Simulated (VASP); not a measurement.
# TaRu (P4/mmm) in VASP: further runs

Runs on TaRu. Level: PBEsol. Tasks: single point.

All numbers are computed with VASP 6.6.1; they aren't measurements. Logs are shortened: lines on timing, memory, paths and dates and some standing lists are left out, and cuts for length are marked.

## Step 1: The cell of the first run

The structure is tetragonal, space group P4/mmm (No. 123). Conventional cell: a = 2.930 Å, b = 2.930 Å, c = 3.282 Å, α = 90.00°, β = 90.00°, γ = 90.00°. Within 3.5 Å of Ta (site symmetry 4/mmm) lie 8 Ru at 2.64 Å and 6 Ta at 2.93 to 3.28 Å. Ru (site symmetry 4/mmm) has 8 Ta at 2.64 Å and 6 Ru at 2.93 to 3.28 Å within 3.5 Å.

## Step 2: Single point, PBEsol (14.09 Å³/atom)

The input, INCAR:

```
PREC = Accurate
ENCUT = 520
EDIFF = 1E-6
ISMEAR = 0
SIGMA = 0.15
LREAL = False
LASPH = True
NELM = 60
ALGO = Fast
ISIF = 2
LWAVE = False
LCHARG = True
GGA = PS
LELF = True
LVHAR = True
NBANDS = 20
```

The input, KPOINTS:

```
regular mesh
0
Gamma
  16 16 14
```

The input, POSCAR:

```
TaRu
1.0
    2.9298552114      0.0000000000      0.0000000000
    0.0000000000      2.9298552114      0.0000000000
    0.0000000000      0.0000000000      3.2823661185
Ta Ru
1 1
Direct
    0.5000000000      0.5000000000      0.5000000000
    0.0000000000      0.0000000000      0.0000000000
```

Potentials or basis: VASP PAW PBE potentials, release 64 (Ta_pv, Ru_pv).

Started as:

```console
$ cat potpaw_PBE.64/Ta_pv/POTCAR potpaw_PBE.64/Ru_pv/POTCAR > POTCAR
$ mpirun -np 1 vasp_std > vasp.out
```

OUTCAR:

```text
PREC = Accurate
   ENCUT = 520
   EDIFF = 1E-6
   ISMEAR = 0
   LREAL = False
   LASPH = True
   NELM = 60
   ISIF = 2
   GGA = PS

 ion  position               nearest neighbor table
   1  0.500  0.500  0.500-   2 2.64   2 2.64   2 2.64   2 2.64   2 2.64   2 2.64   2 2.64   2 2.64

   2  0.000  0.000  0.000-   1 2.64   1 2.64   1 2.64   1 2.64   1 2.64   1 2.64   1 2.64   1 2.64

  LATTYP: Found a simple tetragonal cell.
 ALAT       =     2.9298552114
 C/A-ratio  =     1.1203168354

  Lattice vectors:

 A1 = (   2.9298552114,   0.0000000000,   0.0000000000)
 A2 = (   0.0000000000,   2.9298552114,   0.0000000000)
 A3 = (   0.0000000000,   0.0000000000,   3.2823661185)

Analysis of symmetry for initial positions (statically):
=====================================================================
 Subroutine PRICEL returns:
 Original cell was already a primitive cell.

 Routine SETGRP: Setting up the symmetry group for a
 simple tetragonal supercell.

 Subroutine GETGRP returns: Found 16 space group operations
 (whereof 16 operations were pure point group operations)
 out of a pool of 16 trial point group operations.

The static configuration has the point symmetry D_4h.

Analysis of symmetry for dynamics (positions and initial velocities):
=====================================================================
 Subroutine PRICEL returns:
 Original cell was already a primitive cell.

 Routine SETGRP: Setting up the symmetry group for a
 simple tetragonal supercell.

 Subroutine GETGRP returns: Found 16 space group operations
 (whereof 16 operations were pure point group operations)
 out of a pool of 16 trial point group operations.

The dynamic configuration has the point symmetry D_4h.

 Subroutine INISYM returns: Found 16 space group operations
 (whereof 16 operations are pure point group operations),
 and found     1 'primitive' translations

----------------------------------------------------------------------------------------

                                     Primitive cell

  volume of cell :      28.1760

  direct lattice vectors                    reciprocal lattice vectors
     2.929855211  0.000000000  0.000000000     0.341313795  0.000000000  0.000000000
     0.000000000  2.929855211  0.000000000     0.000000000  0.341313795  0.000000000
     0.000000000  0.000000000  3.282366119     0.000000000  0.000000000  0.304658275

  length of vectors
     2.929855211  2.929855211  3.282366119     0.341313795  0.341313795  0.304658275

  position of ions in fractional coordinates (direct lattice)
     0.500000000  0.500000000  0.500000000
     0.000000000  0.000000000  0.000000000

  ion indices of the primitive-cell ions
   primitive index   ion index
                 1           1
                 2           2

----------------------------------------------------------------------------------------

 KPOINTS: regular mesh

Automatic generation of k-mesh.
 Grid dimensions read from file:
 generate k-points for:   16   16   14

 Generating k-lattice:

  Cartesian coordinates                     Fractional coordinates (reciprocal lattice)
     0.021332112  0.000000000  0.000000000     0.062500000  0.000000000  0.000000000
     0.000000000  0.021332112  0.000000000     0.000000000  0.062500000  0.000000000
     0.000000000  0.000000000  0.021761305     0.000000000  0.000000000  0.071428571

  Length of vectors
     0.021332112  0.021332112  0.021761305

  Shift w.r.t. Gamma in fractional coordinates (k-lattice)
     0.000000000  0.000000000  0.000000000

 Subroutine IBZKPT returns following result:
 ===========================================

 Found    360 irreducible k-points:

 Following reciprocal coordinates:
            Coordinates               Weight
  0.000000  0.000000  0.000000      1.000000
  0.062500  0.000000  0.000000      4.000000
  0.125000  0.000000  0.000000      4.000000
  0.187500  0.000000  0.000000      4.000000
  0.250000  0.000000  0.000000      4.000000
  0.312500  0.000000  0.000000      4.000000
[... 16 lines left out ...]
  0.437500  0.125000  0.000000      8.000000
  0.500000  0.125000  0.000000      4.000000
 [... further k-points ...]
   k-points           NKPTS =    360   k-points in BZ     NKDIM =    360   number of bands    NBANDS=     20
   number of dos      NEDOS =    301   number of ions     NIONS =      2
   total plane-waves  NPLWV =  13824
   dimension x,y,z NGX =    24 NGY =   24 NGZ =   24
   dimension x,y,z NGXF=    48 NGYF=   48 NGZF=   48
   ions per type =               1   1
   NGX,Y,Z   is equivalent  to a cutoff of  13.62, 13.62, 12.16 a.u.
   NGXF,Y,Z  is equivalent  to a cutoff of  27.24, 27.24, 24.31 a.u.
 SYSTEM =  unknown system
   PREC   = accura    normal or accurate (medium, high low for compatibility)
   ISTART =      0    job   : 0-new  1-cont  2-samecut
   ICHARG =      2    charge: 1-file 2-atom 10-const
   ISPIN  =      1    spin polarized calculation?
   LNONCOLLINEAR =      F non collinear calculations
   LSORBIT =      F    spin-orbit coupling
   LASPH  =      T    aspherical Exc in radial PAW
   ENCUT  =  520.0 eV  38.22 Ry    6.18 a.u.   5.45  5.45  6.10*2*pi/ulx,y,z
   NELM   =     60;   NELMIN=  2; NELMDL= -5     # of ELM steps
   EDIFF  = 0.1E-05   stopping-criterion for ELM
   LREAL  =      F    real-space projection
   EDIFFG = 0.1E-04   stopping-criterion for IOM
   NSW    =      0    number of steps for IOM
   IBRION =     -1    ionic relax: 0-MD 1-quasi-New 2-CG
   NFREE  =      0    steps in history (QN), initial steepest desc. (CG)
   ISIF   =      2    stress and relaxation
   ISYM   =      2    0-nonsym 1-usesym 2-fastsym
   POTIM  = 0.5000    time-step for ionic-motion
   TEBEG  =    0.0;   TEEND  =   0.0 temperature during run
   PSTRESS=    0.0 pullay stress
   NELECT =      25.0000    total number of electrons
   NUPDOWN=      -1.0000    fix difference up-down
   EMIN   =  10.00;   EMAX   =-10.00  energy-range for DOS
   EFERMI =   0.00;   METHOD = LEGACY
   ISMEAR =     0;   SIGMA  =   0.15  broadening in eV -4-tet -1-fermi 0-gaus
   EFERMI_NEDOS =   21; number of points for ismear=-14 and -15
   IALGO  =     68    algorithm
   IMIX   =      4    mixing-type and parameters
     AMIX     =   0.40;   BMIX     =  1.00
     AMIX_MAG =   1.60;   BMIX_MAG =  1.00
  volume/ion in A,a.u.               =      14.09        95.07
  Fermi-wavevector in a.u.,A,eV,Ry     =   1.573120  2.972765 33.670406  2.474705
  Thomas-Fermi vector in A             =   2.674452
   LORBIT       =      0    0 simple, 1 ext, 2 COOP (PROOUT), +10 PAW based schemes
   GGA     = PS    functional components
   LHFCALC =     F    Hartree Fock is set to
   AEXX    =    0.0000 exact exchange contribution
   IVDW    =     0    specifies the selected vdW correction
   LEPSILON=     F    determine dielectric tensor
   LRPA    =     F    only Hartree local field effects (RPA)
 non-spin polarized calculation
 RMM-DIIS sequential band-by-band and
 Gauss-broadening in eV      SIGMA  =   0.15
  energy-cutoff  :      520.00
  volume of cell :       28.18
 maximum number of plane-waves:       778
 NGX is ok and might be reduce to    24
   NGX = 11   NGY = 11   NGZ = 13

 number of electron      25.0000009 magnetization

 Free energy of the ion-electron system (eV)
  ---------------------------------------------------
  ext. energy  EPLUGINS =         0.00000000
  ---------------------------------------------------
  free energy    TOTEN  =       -23.04708590 eV

  energy without entropy =      -23.02717103  energy(sigma->0) =      -23.03712846

 E-fermi :  10.7214     XC(G=0): -14.0549

 val. band max:       10.7156950691   @ k =   0.5000   0.4375   0.0000
 cond. band min:      10.7232525120   @ k =   0.3750   0.0625   0.0714
 fundamental gap:      0.0075574429
 Fermi energy:        10.7213636219

 k-point     1 :       0.0000    0.0000    0.0000
  band No.  band energies     occupation
      1     -32.3968      2.00000
      2     -32.2765      2.00000
      3     -32.2765      2.00000
      4     -23.8535      2.00000
      5     -23.6524      2.00000
      6     -23.6524      2.00000
[... 12 lines left out ...]
     19      21.1110      0.00000
     20      21.1110      0.00000

 k-point     2 :       0.0625    0.0000    0.0000
  band No.  band energies     occupation
      1     -32.3947      2.00000
      2     -32.2857      2.00000
      3     -32.2751      2.00000
      4     -23.8539      2.00000
      5     -23.6819      2.00000
      6     -23.6516      2.00000
[... 12 lines left out ...]
     19      20.7705      0.00000
     20      21.5516      0.00000

 k-point     3 :       0.1250    0.0000    0.0000
  band No.  band energies     occupation
      1     -32.3888      2.00000
      2     -32.3119      2.00000
      3     -32.2709      2.00000
      4     -23.8550      2.00000
      5     -23.7650      2.00000
      6     -23.6494      2.00000
[... 12 lines left out ...]
     19      20.1793      0.00000
     20      22.6386      0.00000

 k-point     4 :       0.1875    0.0000    0.0000
  band No.  band energies     occupation
      1     -32.3801      2.00000
      2     -32.3509      2.00000
      3     -32.2648      2.00000
      4     -23.8873      2.00000
      5     -23.8568      2.00000
      6     -23.6460      2.00000
[... 12 lines left out ...]
     19      21.1351      0.00000
     20      21.7448      0.00000

 k-point     5 :       0.2500    0.0000    0.0000
  band No.  band energies     occupation
      1     -32.3967      2.00000
      2     -32.3697      2.00000
      3     -32.2575      2.00000
      4     -24.0288      2.00000
      5     -23.8588      2.00000
      6     -23.6420      2.00000
[... 12 lines left out ...]
     19      21.1341      0.00000
     20      23.3594      0.00000
[... 353 lines left out ...]
      6     -23.7324      2.00000
[... 12 lines left out ...]
     19      21.1337      0.00000
     20      24.9828      0.00000

 k-point    22 :       0.3750    0.1250    0.0000
  band No.  band energies     occupation
      1     -32.4810      2.00000
      2     -32.3456      2.00000
      3     -32.2859      2.00000
      4     -24.2604      2.00000
      5     -23.8527      2.00000
      6     -23.7261      2.00000
[... 12 lines left out ...]
     19      21.1333      0.00000
     20      25.4178      0.00000

 k-point    23 :       0.4375    0.1250    0.0000
  band No.  band energies     occupation
      1     -32.5070      2.00000
      2     -32.3401      2.00000
      3     -32.2828      2.00000
      4     -24.3334      2.00000
      5     -23.8525      2.00000
      6     -23.7218      2.00000
[... 12 lines left out ...]
     19      21.1331      0.00000
     20      25.4374      0.00000

 k-point    24 :       0.5000    0.1250    0.0000
  band No.  band energies     occupation
      1     -32.5161      2.00000
      2     -32.3381      2.00000
      3     -32.2817      2.00000
      4     -24.3589      2.00000
      5     -23.8524      2.00000
      6     -23.7203      2.00000
[... 12 lines left out ...]
     19      21.1329      0.00000
     20      25.4228      0.00000

 [... further k-points ...]

------------------------ aborting loop because EDIFF is reached ----------------------------------------

  FORCE on cell =-STRESS in cart. coord.  units (eV):
  Direction    XX          YY          ZZ          XY          YZ          ZX
  --------------------------------------------------------------------------------------
  -------------------------------------------------------------------------------------
  Total        5.7138797      5.7138797      5.5463326      0.0000000      0.0000000      0.0000000
  in kB      324.9094464    324.9094464    315.3821817      0.0000000      0.0000000      0.0000000
  external PRESSURE =     321.7336915 kB  Pullay stress =       0.0000000 kB

 VOLUME and BASIS-vectors are now :
 -----------------------------------------------------------------------------
  energy-cutoff  :      520.00
  volume of cell :       28.18
      direct lattice vectors                 reciprocal lattice vectors
     2.929855211  0.000000000  0.000000000     0.341313795  0.000000000  0.000000000
     0.000000000  2.929855211  0.000000000     0.000000000  0.341313795  0.000000000
     0.000000000  0.000000000  3.282366119     0.000000000  0.000000000  0.304658275

 POSITION                                       TOTAL-FORCE (eV/Angst)
 -----------------------------------------------------------------------------------
      1.46493      1.46493      1.64118         0.000000      0.000000      0.000000
      0.00000      0.00000      0.00000         0.000000      0.000000      0.000000
 -----------------------------------------------------------------------------------
    total drift:                                0.000000      0.000000     -0.000000

  FREE ENERGIE OF THE ION-ELECTRON SYSTEM (eV)
  ---------------------------------------------------
  free  energy   TOTEN  =       -23.0470858976 eV

  energy  without entropy=      -23.0271710292  energy(sigma->0) =      -23.03712846
```

Wall time 57 s (1 thread of Intel Xeon 6975P-C (Granite Rapids), shared host); peak memory 0.3 GiB.

Results:

```yaml
Free_energy: -23.0471 eV
Pressure: 32.2 GPa
Band_gap_on_the_k_mesh: zero (an odd number of electrons rules out a gap without spin polarisation)
```

Stress tensor (GPa, compression positive):
```
32.49  0.00  0.00
 0.00 32.49  0.00
 0.00  0.00 31.54
```

Levels at points of the mesh, in eV from the Fermi level:
```tsv
k point	band 9	band 10	band 11	band 12	band 13	band 14	band 15	band 16
(0.00, 0.00, 0.00)	-6.56	-2.73	-2.73	-1.63	0.40	2.10	5.06	5.22
(0.50, 0.00, 0.00)	-4.17	-2.94	-2.54	-2.23	-1.36	-0.89	0.48	2.22
(0.50, 0.50, 0.00)	-5.34	-5.34	0.46	1.49	1.88	1.88	3.56	5.51
(0.00, 0.00, 0.50)	-4.60	-3.09	-1.99	-1.99	-0.86	0.15	0.92	0.92
(0.50, 0.00, 0.50)	-3.98	-3.95	-1.02	0.80	0.86	1.01	1.13	4.95
(0.50, 0.50, 0.50)	-3.72	-3.72	-2.86	-2.86	-0.38	0.51	4.25	6.08
```

Caveat: the cell stands under pressure; the PAW data sets were made with another functional, which shifts forces and pressure a little; spin-orbit coupling is left out, which moves the levels of the heavy elements.

## Step 3: Single point, PBEsol (14.79 Å³/atom)

This run uses another cell than the first one, of 14.79 Å³/atom.

The input, INCAR:

```
PREC = Accurate
ENCUT = 520
EDIFF = 1E-7
ISMEAR = 0
SIGMA = 0.15
LREAL = False
LASPH = True
NELM = 100
ALGO = Fast
ISIF = 2
LWAVE = False
LCHARG = False
GGA = PS
NBANDS = 20
```

The input, KPOINTS:

```
Automatic mesh
0
Gamma
  16 16 14
```

The input, POSCAR:

```
TaRu
1.0
    2.9773975094      0.0000000000      0.0000000000
    0.0000000000      2.9773975094      0.0000000000
    0.0000000000      0.0000000000      3.3356285553
Ta Ru
1 1
Direct
    0.5000000000      0.5000000000      0.5000000000
    0.0000000000      0.0000000000      0.0000000000
```

Potentials or basis: VASP PAW PBE potentials, release 64 (Ta_pv, Ru_pv).

Started as:

```console
$ cat potpaw_PBE.64/Ta_pv/POTCAR potpaw_PBE.64/Ru_pv/POTCAR > POTCAR
$ mpirun -np 1 vasp_std > vasp.out
```

Run time: 74 s. Hardware: 1 thread of Intel Xeon 6975P-C (Granite Rapids), shared host; peak memory 0.31 GiB.

Results (log left out):

```yaml
Free_energy: -23.2474 eV
Pressure: 14.4 GPa
Band_gap_on_the_k_mesh: zero (an odd number of electrons rules out a gap without spin polarisation)
```

Stress tensor (GPa, compression positive):
```
14.53  0.00  0.00
 0.00 14.53  0.00
 0.00  0.00 14.00
```

Levels at points of the mesh, in eV from the Fermi level:
| k point | band 8 | band 9 | band 10 | band 11 | band 12 | band 13 | band 14 | band 15 | band 16 | band 17 |
| --- | --- | --- | --- | --- | --- | --- | --- | --- | --- | --- |
| (0.00, 0.00, 0.00) | -6.41 | -6.14 | -2.56 | -2.56 | -1.54 | 0.40 | 1.99 | 4.75 | 4.90 | 4.90 |
| (0.50, 0.00, 0.00) | -4.49 | -3.90 | -2.79 | -2.31 | -2.10 | -1.27 | -0.81 | 0.50 | 2.00 | 2.62 |
| (0.50, 0.50, 0.00) | -6.36 | -5.00 | -5.00 | 0.40 | 1.37 | 1.67 | 1.67 | 3.35 | 5.15 | 5.15 |
| (0.00, 0.00, 0.50) | -5.05 | -4.29 | -2.84 | -1.89 | -1.89 | -0.82 | 0.07 | 0.91 | 0.91 | 3.21 |
| (0.50, 0.00, 0.50) | -6.18 | -3.72 | -3.70 | -0.97 | 0.71 | 0.72 | 0.83 | 1.09 | 4.66 | 4.72 |
| (0.50, 0.50, 0.50) | -3.58 | -3.58 | -3.52 | -2.72 | -2.72 | -0.37 | 0.44 | 4.01 | 5.71 | 8.25 |

Caveat: the cell stands under pressure; the PAW data sets were made with another functional, which shifts forces and pressure a little; spin-orbit coupling is left out, which moves the levels of the heavy elements.

(Part 1 of 2 ends here.)

The gap in the log of VASP goes by the Fermi energy; the results here count the filled bands.